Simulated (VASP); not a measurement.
# SnP: X-ray absorption with a core hole, part 2 of 2

Wanted: the near-edge structure of SnP. The cell has space group I4mm. The start is a cell from a database of measured crystal structures.

VASP 6.6.1, plane waves and PAW; the level of theory is named at each step.

So far: Starting point; Supercell without a hole.

## Step 3: K edge, Wyckoff site P a, full hole, excited electron kept

This step: supercell core-hole method, LDA, full hole, excited electron kept; plane waves and PAW (P, Sn_d, P) (VASP 6.6.1).

One core electron of the first atom, a species of its own in POSCAR, is moved to the lowest empty state, so the cell stays neutral. NBANDS covers the range above the edge.

INCAR reads:

```
SYSTEM = SnP
PREC = Accurate
ENCUT = 400
EDIFF = 1E-06
NELM = 100
ISMEAR = 0
SIGMA = 0.05
LREAL = .FALSE.
ALGO = Normal
GGA = CA
NBANDS = 144
LWAVE = .FALSE.
LCHARG = .FALSE.
KPAR = 4
ICORELEVEL = 2
CLNT = 1
CLN = 1
CLL = 0
CLZ = 1
CH_LSPEC = .TRUE.
CH_NEDOS = 1500
CH_SIGMA = 1
```

POSCAR reads:

```
SnP
1.0
    3.8310000000     -3.8310000000      0.0000000000
   -3.8310000000     -3.8310000000      0.0000000000
    0.0000000000      3.8310000000     -5.9630000000
P Sn P
1 4 3
Direct
    0.0360000000      0.5360000000      0.0720000000
    0.2500000000      0.7500000000      0.5000000000
    0.5000000000      0.5000000000      0.0000000000
    0.7500000000      0.2500000000      0.5000000000
    0.0000000000      0.0000000000      0.0000000000
    0.2860000000      0.2860000000      0.5720000000
    0.5360000000      0.0360000000      0.0720000000
    0.7860000000      0.7860000000      0.5720000000
```

KPOINTS reads:

```
Automatic mesh
0
Gamma
4 4 3
0 0 0
```

The projector-augmented-wave data sets are P, Sn_d and P (PBE family, release 64).

On the command line:

```console
$ mpirun -np 8 vasp_std
```

The program printed:

```text
[banner, memory and clock lines left out]
running    8 mpi-ranks, on    1 nodes
 distrk:  each k-point on    2 cores,    4 groups
 distr:  one band on    1 cores,    2 groups

 POSCAR found type information on POSCAR P SnP
 POSCAR found :  3 types and       8 ions
|                                                                             |
|           W    W    AA    RRRRR   N    N  II  N    N   GGGG   !!!           |
|           W    W   A  A   R    R  NN   N  II  NN   N  G    G  !!!           |
|           W    W  A    A  R    R  N N  N  II  N N  N  G       !!!           |
|           W WW W  AAAAAA  RRRRR   N  N N  II  N  N N  G  GGG   !            |
|           WW  WW  A    A  R   R   N   NN  II  N   NN  G    G                |
|           W    W  A    A  R    R  N    N  II  N    N   GGGG   !!!           |
|                                                                             |
|     For optimal performance we recommend to set                             |
|       NCORE = 2 up to number-of-cores-per-socket                            |
|     NCORE specifies how many cores store one orbital (NPAR=cpu/NCORE).      |
|     This setting can greatly improve the performance of VASP for DFT.       |
|     The default, NCORE=1 might be grossly inefficient on modern             |
|     multi-core architectures or massively parallel machines. Do your        |
|     Unfortunately you need to use the default for GW and RPA                |
|     calculations (for HF NCORE is supported but not extensively tested      |
|     yet).                                                                   |
|                                                                             |

 [... a notice as in an earlier step ...]

 LDA part: xc-table for (Slater(with rela. corr.)+CA(PZ))
 , standard interpolation
 [... a notice as in an earlier step ...]

 POSCAR, INCAR and KPOINTS ok, starting setup
 FFT: planning ... GRIDC
 FFT: planning ... GRID_SOFT
 FFT: planning ... GRID
 WAVECAR not read
 entering main loop
       N       E                     dE             d eps       ncg     rms          rms(c)
DAV:   1     0.766179264330E+03    0.76618E+03   -0.17902E+04  6232   0.614E+02
DAV:   2     0.120333774467E+03   -0.64585E+03   -0.56550E+03  4896   0.232E+02
DAV:   3    -0.138365160547E+02   -0.13417E+03   -0.12929E+03  5584   0.767E+01
DAV:   4    -0.209854852625E+02   -0.71490E+01   -0.71168E+01  5760   0.187E+01
DAV:   5    -0.211197103896E+02   -0.13423E+00   -0.13418E+00  6048   0.270E+00    0.188E+02
DAV:   6    -0.963318921192E+01    0.11487E+02   -0.34871E+00  7696   0.105E+01    0.239E+01
DAV:   7    -0.942605497608E+01    0.20713E+00   -0.20161E+00  5656   0.228E+00    0.104E+01
DAV:   8    -0.942169361700E+01    0.43614E-02   -0.22550E-01  6048   0.922E-01    0.976E+00
DAV:   9    -0.941834888606E+01    0.33447E-02   -0.11882E-02  5856   0.185E-01    0.561E+00
DAV:  10    -0.941342223921E+01    0.49266E-02   -0.26391E-03  6416   0.127E-01    0.291E-01
DAV:  11    -0.941359703671E+01   -0.17480E-03   -0.18689E-03  5664   0.609E-02    0.838E-01
DAV:  12    -0.941359786696E+01   -0.83024E-06   -0.86522E-05  6328   0.165E-02    0.239E-01
DAV:  13    -0.941359235951E+01    0.55074E-05   -0.78577E-06  6224   0.706E-03    0.533E-02
DAV:  14    -0.941359230327E+01    0.56241E-07   -0.25999E-06  5560   0.387E-03
   1 F= -.94135923E+01 E0= -.94096571E+01  d E =-.787041E-02
 Starting Core_Hole_Spec
 Ending Core_Hole_Spec
```

Elapsed: 25 s, on 8 MPI ranks of Intel Xeon Platinum 8559C (Emerald Rapids), shared host; peak memory 1.9 GiB.

Parts of OUTCAR (step 3):

```text
 Found     17 irreducible k-points:

   k-points           NKPTS =     17   k-points in BZ     NKDIM =     17   number of bands    NBANDS=    144

   NELECT =      77.0000    total number of electrons

 the core state eigenenergies are
   1-  1s  -2257.8117  2s   -196.7590  2p   -152.1358
   2-  1s -28995.7308  2s  -4367.1972  2p  -3918.8235  3s   -833.3369  3p   -686.8852
       3d   -461.6084  4s   -122.0932  4p    -77.8535
   3-  1s -28995.4199  2s  -4366.9006  2p  -3918.5260  3s   -833.0429  3p   -686.5912
       3d   -461.3148  4s   -121.8071  4p    -77.5688
   4-  1s -28995.5787  2s  -4367.0557  2p  -3918.6804  3s   -833.1961  3p   -686.7443
       3d   -461.4681  4s   -121.9514  4p    -77.7113
   5-  1s -28995.4199  2s  -4366.9006  2p  -3918.5260  3s   -833.0429  3p   -686.5912
       3d   -461.3148  4s   -121.8071  4p    -77.5688
   6-  1s  -2070.5307  2s   -160.7167  2p   -111.1889
   7-  1s  -2070.5544  2s   -160.7111  2p   -111.1860
   8-  1s  -2070.5307  2s   -160.7167  2p   -111.1889

 E-fermi :   7.8272

 k-point     1 :       0.0000    0.0000    0.0000
  band No.  band energies     occupation
    ...
     36       5.4773      2.00000
     37       5.7284      2.00000
     38       5.7284      2.00000
     39       6.7892      2.00000
     40       7.1825      2.00000
     41       9.9797      0.00000
     42      10.3221      0.00000
     43      10.4346      0.00000
     44      11.6220      0.00000
     45      11.6713      0.00000
    ...

 k-point     2 :       0.2500    0.0000    0.0000
  band No.  band energies     occupation
    ...
     35       5.1889      2.00000
     36       5.2869      2.00000
     37       6.1405      2.00000
     38       6.4887      2.00000
     39       6.7276      2.00000
     40       7.9210      0.00801
     41       9.8359      0.00000
     42      10.4798      0.00000
     43      10.7074      0.00000
     44      11.0011      0.00000
    ...

  Total        0.5114767      0.5114767     -0.3781721      0.0000000      0.0000000      0.0000000
  in kB        4.6818481      4.6818481     -3.4616322      0.0000000      0.0000000      0.0000000
  external PRESSURE =       1.9673547 kB  Pullay stress =       0.0000000 kB

 POSITION                                       TOTAL-FORCE (eV/Angst)
 -----------------------------------------------------------------------------------
     -1.91550     -1.91550     -0.42934         0.000000     -0.000000      0.158474
     -1.91550     -1.91550     -2.98150         0.000000     -0.000000     -0.398393
      0.00000     -3.83100      0.00000        -0.000000      0.000000     -0.652467
      1.91550     -1.91550     -2.98150         0.000000     -0.000000     -0.180796
      0.00000      0.00000      0.00000         0.000000      0.000000     -0.652467
      0.00000      0.00000     -3.41084         0.000000     -0.000000      0.607828
      1.91550     -1.91550     -0.42934         0.000000      0.000000      0.509992
      0.00000     -3.83100     -3.41084         0.000000     -0.000000      0.607828
 -----------------------------------------------------------------------------------
    total drift:                                0.000000     -0.000014      0.000381

  FREE ENERGIE OF THE ION-ELECTRON SYSTEM (eV)
  ---------------------------------------------------
  free  energy   TOTEN  =        -9.4135923033 eV

  energy  without entropy=       -9.4057218920  energy(sigma->0) =       -9.40965710

[... 8 parts as in an earlier step ...]

[... 4 further parts left out ...]
```

This run has no spin polarisation.

Numbers from this step:

- free energy (TOTEN): -9.414 eV
- energy at zero smearing: -9.410 eV
- Fermi energy: 7.827 eV
- pressure: 0.1967 GPa

Smoothed further by a Gaussian, to a width of roughly 2 to 2.4 eV in all; heights scale with one over the cell volume; the energy axis is the program's own, and the fall at its high end is where NBANDS ends. The imaginary dielectric function times 10^5 by photon energy; read off at these points:

```
photon energy (eV)       xx       zz
            2087.0   1.2e-5   4.0e-6
            2088.0   4.7e-4   1.8e-4
            2089.0  0.00917  0.00416
            2090.0   0.0782   0.0426
            2091.0    0.287    0.196
            2092.0    0.529    0.524
            2093.0    0.734     1.11
            2094.0     1.19     1.76
            2094.5     1.49     1.87
            2095.0     1.75     1.80
            2095.6     1.88     1.60
            2096.0     1.83     1.46
            2097.0     1.45     1.13
            2098.0     1.10    0.843
            2099.0    0.811    0.592
            2100.0    0.538    0.418
            2101.0    0.388    0.420
            2102.0    0.331    0.620
            2103.0    0.372    0.823
            2104.0    0.487    0.835
            2105.0    0.589    0.731
            2106.0    0.697    0.670
            2107.0    0.758    0.673
            2108.0    0.703    0.634
            2109.0    0.621    0.592
            2110.0    0.586    0.594
            2111.0    0.567    0.612
            2112.0    0.610    0.598
            2113.0    0.732    0.556
            2114.0    0.842    0.577
            2115.0    0.897    0.661
            2116.0    0.917    0.688
            2116.2    0.918    0.683
            2117.0    0.889    0.663
            2118.0    0.740    0.675
            2119.0    0.568    0.656
            2120.0    0.489    0.623
            2121.0    0.492    0.692
            2122.0    0.613    0.824
            2122.6    0.669    0.861
            2122.8    0.671    0.856
            2123.0    0.663    0.841
            2124.0    0.496    0.631
            2125.0    0.247    0.320
            2126.0   0.0738    0.101
            2127.0   0.0113   0.0175
            2128.0   8.2e-4  0.00154
            2129.0   2.5e-5   6.3e-5
```

The smoothed xx curve reaches a tenth of its top at about 2091 eV.

## Step 4: K edge, Wyckoff site P a, no hole

This step: supercell core-hole method, LDA, no hole; plane waves and PAW (P, Sn_d, P) (VASP 6.6.1).

With CLZ = 0 the final states feel no hole, which shows what the hole does. NBANDS covers the range above the edge.

Changes to INCAR since step 3:

```diff
@@ -18,3 +18,3 @@
 CLL = 0
-CLZ = 1
+CLZ = 0
 CH_LSPEC = .TRUE.
```

POSCAR is that of step 3.

KPOINTS is that of step 3.

On the command line:

```console
$ mpirun -np 8 vasp_std
```

The program printed:

```text
[banner, memory and clock lines left out]
running    8 mpi-ranks, on    1 nodes
 distrk:  each k-point on    2 cores,    4 groups
 distr:  one band on    1 cores,    2 groups

 POSCAR found type information on POSCAR P SnP
 POSCAR found :  3 types and       8 ions
 [... a notice as in an earlier step ...]

 [... a notice as in an earlier step ...]

 LDA part: xc-table for (Slater(with rela. corr.)+CA(PZ))
 , standard interpolation
 [... a notice as in an earlier step ...]

 POSCAR, INCAR and KPOINTS ok, starting setup
 FFT: planning ... GRIDC
 FFT: planning ... GRID_SOFT
 FFT: planning ... GRID
 WAVECAR not read
 entering main loop
       N       E                     dE             d eps       ncg     rms          rms(c)
DAV:   1     0.705020558646E+03    0.70502E+03   -0.17616E+04  6200   0.611E+02
DAV:   2     0.873796711817E+02   -0.61764E+03   -0.54611E+03  4920   0.228E+02
DAV:   3    -0.369982848967E+02   -0.12438E+03   -0.11994E+03  5576   0.733E+01
DAV:   4    -0.432724960124E+02   -0.62742E+01   -0.62470E+01  5768   0.173E+01
DAV:   5    -0.433876031607E+02   -0.11511E+00   -0.11507E+00  6184   0.245E+00    0.701E+00
DAV:   6    -0.425868100916E+02    0.80079E+00   -0.16328E-01  7392   0.289E+00    0.415E+00
DAV:   7    -0.425183930098E+02    0.68417E-01   -0.11925E-01  7344   0.894E-01    0.151E+00
DAV:   8    -0.425082167396E+02    0.10176E-01   -0.17753E-02  6232   0.354E-01    0.273E-01
DAV:   9    -0.425080844324E+02    0.13231E-03   -0.16088E-03  5840   0.754E-02    0.109E-01
DAV:  10    -0.425080991791E+02   -0.14747E-04   -0.12267E-04  7464   0.209E-02    0.359E-02
DAV:  11    -0.425081007699E+02   -0.15908E-05   -0.19021E-05  6256   0.162E-02    0.553E-03
DAV:  12    -0.425081003896E+02    0.38038E-06   -0.10723E-06  5256   0.241E-03
   1 F= -.42508100E+02 E0= -.42504724E+02  d E =-.675299E-02
 Starting Core_Hole_Spec
 Ending Core_Hole_Spec
```

Elapsed: 22 s, on 8 MPI ranks; peak memory 1.8 GiB; 2.8 min of CPU time.

Parts of OUTCAR (step 4):

```text
 Found     17 irreducible k-points:

   NELECT =      76.0000    total number of electrons

 the core state eigenenergies are
   1-  1s  -2070.4028  2s   -160.5963  2p   -111.0680
   2-  1s -28995.4984  2s  -4366.9743  2p  -3918.5991  3s   -833.1150  3p   -686.6632
       3d   -461.3869  4s   -121.8708  4p    -77.6307
   3-  1s -28995.4984  2s  -4366.9743  2p  -3918.5991  3s   -833.1150  3p   -686.6632
       3d   -461.3869  4s   -121.8708  4p    -77.6307
   4-  1s -28995.4984  2s  -4366.9743  2p  -3918.5991  3s   -833.1150  3p   -686.6632
       3d   -461.3869  4s   -121.8708  4p    -77.6307
   5-  1s -28995.4984  2s  -4366.9743  2p  -3918.5991  3s   -833.1150  3p   -686.6632
       3d   -461.3869  4s   -121.8708  4p    -77.6307
   6-  1s  -2070.4028  2s   -160.5962  2p   -111.0679
   7-  1s  -2070.4028  2s   -160.5963  2p   -111.0680
   8-  1s  -2070.4028  2s   -160.5962  2p   -111.0679

 E-fermi :   7.7981

 k-point     1 :       0.0000    0.0000    0.0000
  band No.  band energies     occupation
    ...
     36       6.1891      2.00000
     37       6.1891      2.00000
     38       6.5437      2.00000
     39       7.2045      2.00000
     40       7.2045      2.00000
     41      10.3343      0.00000
     42      10.3343      0.00000
     43      10.4169      0.00000
     44      11.7448      0.00000
     45      12.2179      0.00000
    ...

 k-point     2 :       0.2500    0.0000    0.0000
  band No.  band energies     occupation
    ...
     35       5.5784      2.00000
     36       6.2131      2.00000
     37       6.2638      2.00000
     38       6.8947      2.00000
     39       6.9147      2.00000
     40       8.4432      0.00000
     41      10.1366      0.00000
     42      10.7355      0.00000
     43      10.8905      0.00000
     44      11.3821      0.00000
    ...

  Total       -1.4276408     -1.4276408     -0.6055983     -0.0000000      0.0000000      0.0000000
  in kB      -13.0680391    -13.0680391     -5.5433983     -0.0000000      0.0000000      0.0000000
  external PRESSURE =     -10.5598255 kB  Pullay stress =       0.0000000 kB

 POSITION                                       TOTAL-FORCE (eV/Angst)
 -----------------------------------------------------------------------------------
     -1.91550     -1.91550     -0.42934         0.000000     -0.000000      0.365125
     -1.91550     -1.91550     -2.98150         0.000000      0.000000     -0.365137
      0.00000     -3.83100      0.00000        -0.000000      0.000000     -0.365108
      1.91550     -1.91550     -2.98150         0.000000     -0.000000     -0.365138
      0.00000      0.00000      0.00000         0.000000     -0.000000     -0.365108
      0.00000      0.00000     -3.41084         0.000000      0.000000      0.365121
      1.91550     -1.91550     -0.42934         0.000000      0.000000      0.365126
      0.00000     -3.83100     -3.41084        -0.000000     -0.000000      0.365121
 -----------------------------------------------------------------------------------
    total drift:                                0.000000     -0.000011      0.000639

  FREE ENERGIE OF THE ION-ELECTRON SYSTEM (eV)
  ---------------------------------------------------
  free  energy   TOTEN  =       -42.5081003896 eV

  energy  without entropy=      -42.5013474009  energy(sigma->0) =      -42.50472390

[... 9 parts as in an earlier step ...]

[... 4 further parts left out ...]
```

Numbers from this step:

- free energy (TOTEN): -42.51 eV
- energy at zero smearing: -42.50 eV
- Fermi energy: 7.798 eV
- pressure: -1.056 GPa

Smoothed further by a Gaussian, to a width of roughly 2 to 2.4 eV in all; heights scale with one over the cell volume; the energy axis is the program's own, and the fall at its high end is where NBANDS ends. Imaginary dielectric function times 10^5 against photon energy; read off at these points:

```
photon energy (eV)       xx       zz
            2088.0   8.5e-5   3.4e-5
            2089.0  0.00260   1.0e-3
            2090.0   0.0366   0.0132
            2091.0    0.216   0.0753
            2092.0    0.563    0.220
            2093.0    0.736    0.469
            2094.0    0.774    0.906
            2095.0     1.04     1.31
            2096.0     1.37     1.43
            2096.2     1.41     1.43
            2096.7     1.46     1.41
            2097.0     1.46     1.38
            2098.0     1.31     1.18
            2099.0     1.12    0.871
            2100.0    0.888    0.557
            2101.0    0.650    0.401
            2102.0    0.469    0.490
            2103.0    0.385    0.703
            2104.0    0.427    0.790
            2105.0    0.501    0.736
            2106.0    0.565    0.668
            2107.0    0.627    0.658
            2108.0    0.620    0.661
            2109.0    0.572    0.627
            2110.0    0.554    0.597
            2111.0    0.547    0.581
            2112.0    0.542    0.567
            2113.0    0.589    0.530
            2114.0    0.713    0.517
            2115.0    0.827    0.570
            2116.0    0.873    0.624
            2117.0    0.911    0.637
            2117.3    0.918    0.641
            2118.0    0.890    0.657
            2119.0    0.737    0.653
            2120.0    0.570    0.590
            2121.0    0.491    0.601
            2122.0    0.566    0.732
            2123.0    0.674    0.832
            2123.2    0.675    0.831
            2124.0    0.583    0.728
            2125.0    0.322    0.412
            2126.0   0.0997    0.129
            2127.0   0.0152   0.0204
            2128.0  0.00107  0.00163
            2129.0   3.3e-5   6.6e-5
```

The smoothed xx curve reaches a tenth of its top at about 2091 eV.

## Step 5: Summary

This step: supercell core-hole method, LDA; plane waves and PAW (VASP 6.6.1).

This step runs nothing: it gathers the runs above.

Core-hole runs:

```
site                              hole  cost (core minutes)
 P a  full hole, excited electron kept                 3.33
 P a                           no hole                 2.93
```

## Step 6: Summary of results

| Property | Result |
| --- | --- |
| K edge of P a, full hole, excited electron kept | xx reaches a tenth of its top at 2090.6 eV on the program's axis; share within the next 5 eV of the next 20 eV: 29 % |
| K edge of P a, no hole | xx reaches a tenth of its top at 2090.7 eV on the program's axis; share within the next 5 eV of the next 20 eV: 24 % |

In words: The P K edge, for light polarised along x, reaches a tenth of its top at 2090.6 eV on the program's axis. That mark passes over any weaker pre-edge, and only dipole transitions enter. The electron from the core stays in the cell and fills some of the lowest empty states. Whether the program still counts those as final states wasn't checked, so features at and just under the onset are in doubt. Share of the first 20 eV of absorption, for light polarised along x, that lies within 5 eV of each run's own onset: 24 % with no hole and 29 % with full hole, excited electron kept. The hole draws weight to the edge. One site of the element was run (Wyckoff letter a). With 8 atoms and a 4×4×3 mesh the peak shapes still carry the imprint of the mesh, and the holes are close enough to feel one another. The fall at the high end is where NBANDS ends. The other core electrons stay frozen, so neither the program's energy axis nor the change of TOTEN is an excitation energy; spectra are aligned at the onset when set beside measurement. The atoms weren't relaxed and carry forces of up to 0.37 eV/Å at LDA in the cell without a hole, so the numbers belong to the given coordinates, and a relaxation would change them. Not tabulated here, as repeats of values shown or as unfit to read for their mesh, reference level or band range: core levels (K edge).

[Lines on the potential files, build, host, timing and source positions are cut from VASP's logs without a mark.]

[Logs are printed without paths, hosts, clocks, repeated set-up lines and the standing remarks that a program may print on its own settings, such as how far it seeks lower states.]

[Hosts, paths, dates, database ids (printed as entryN), source tags and the programs' standing remarks are cut or masked in the printed files.]
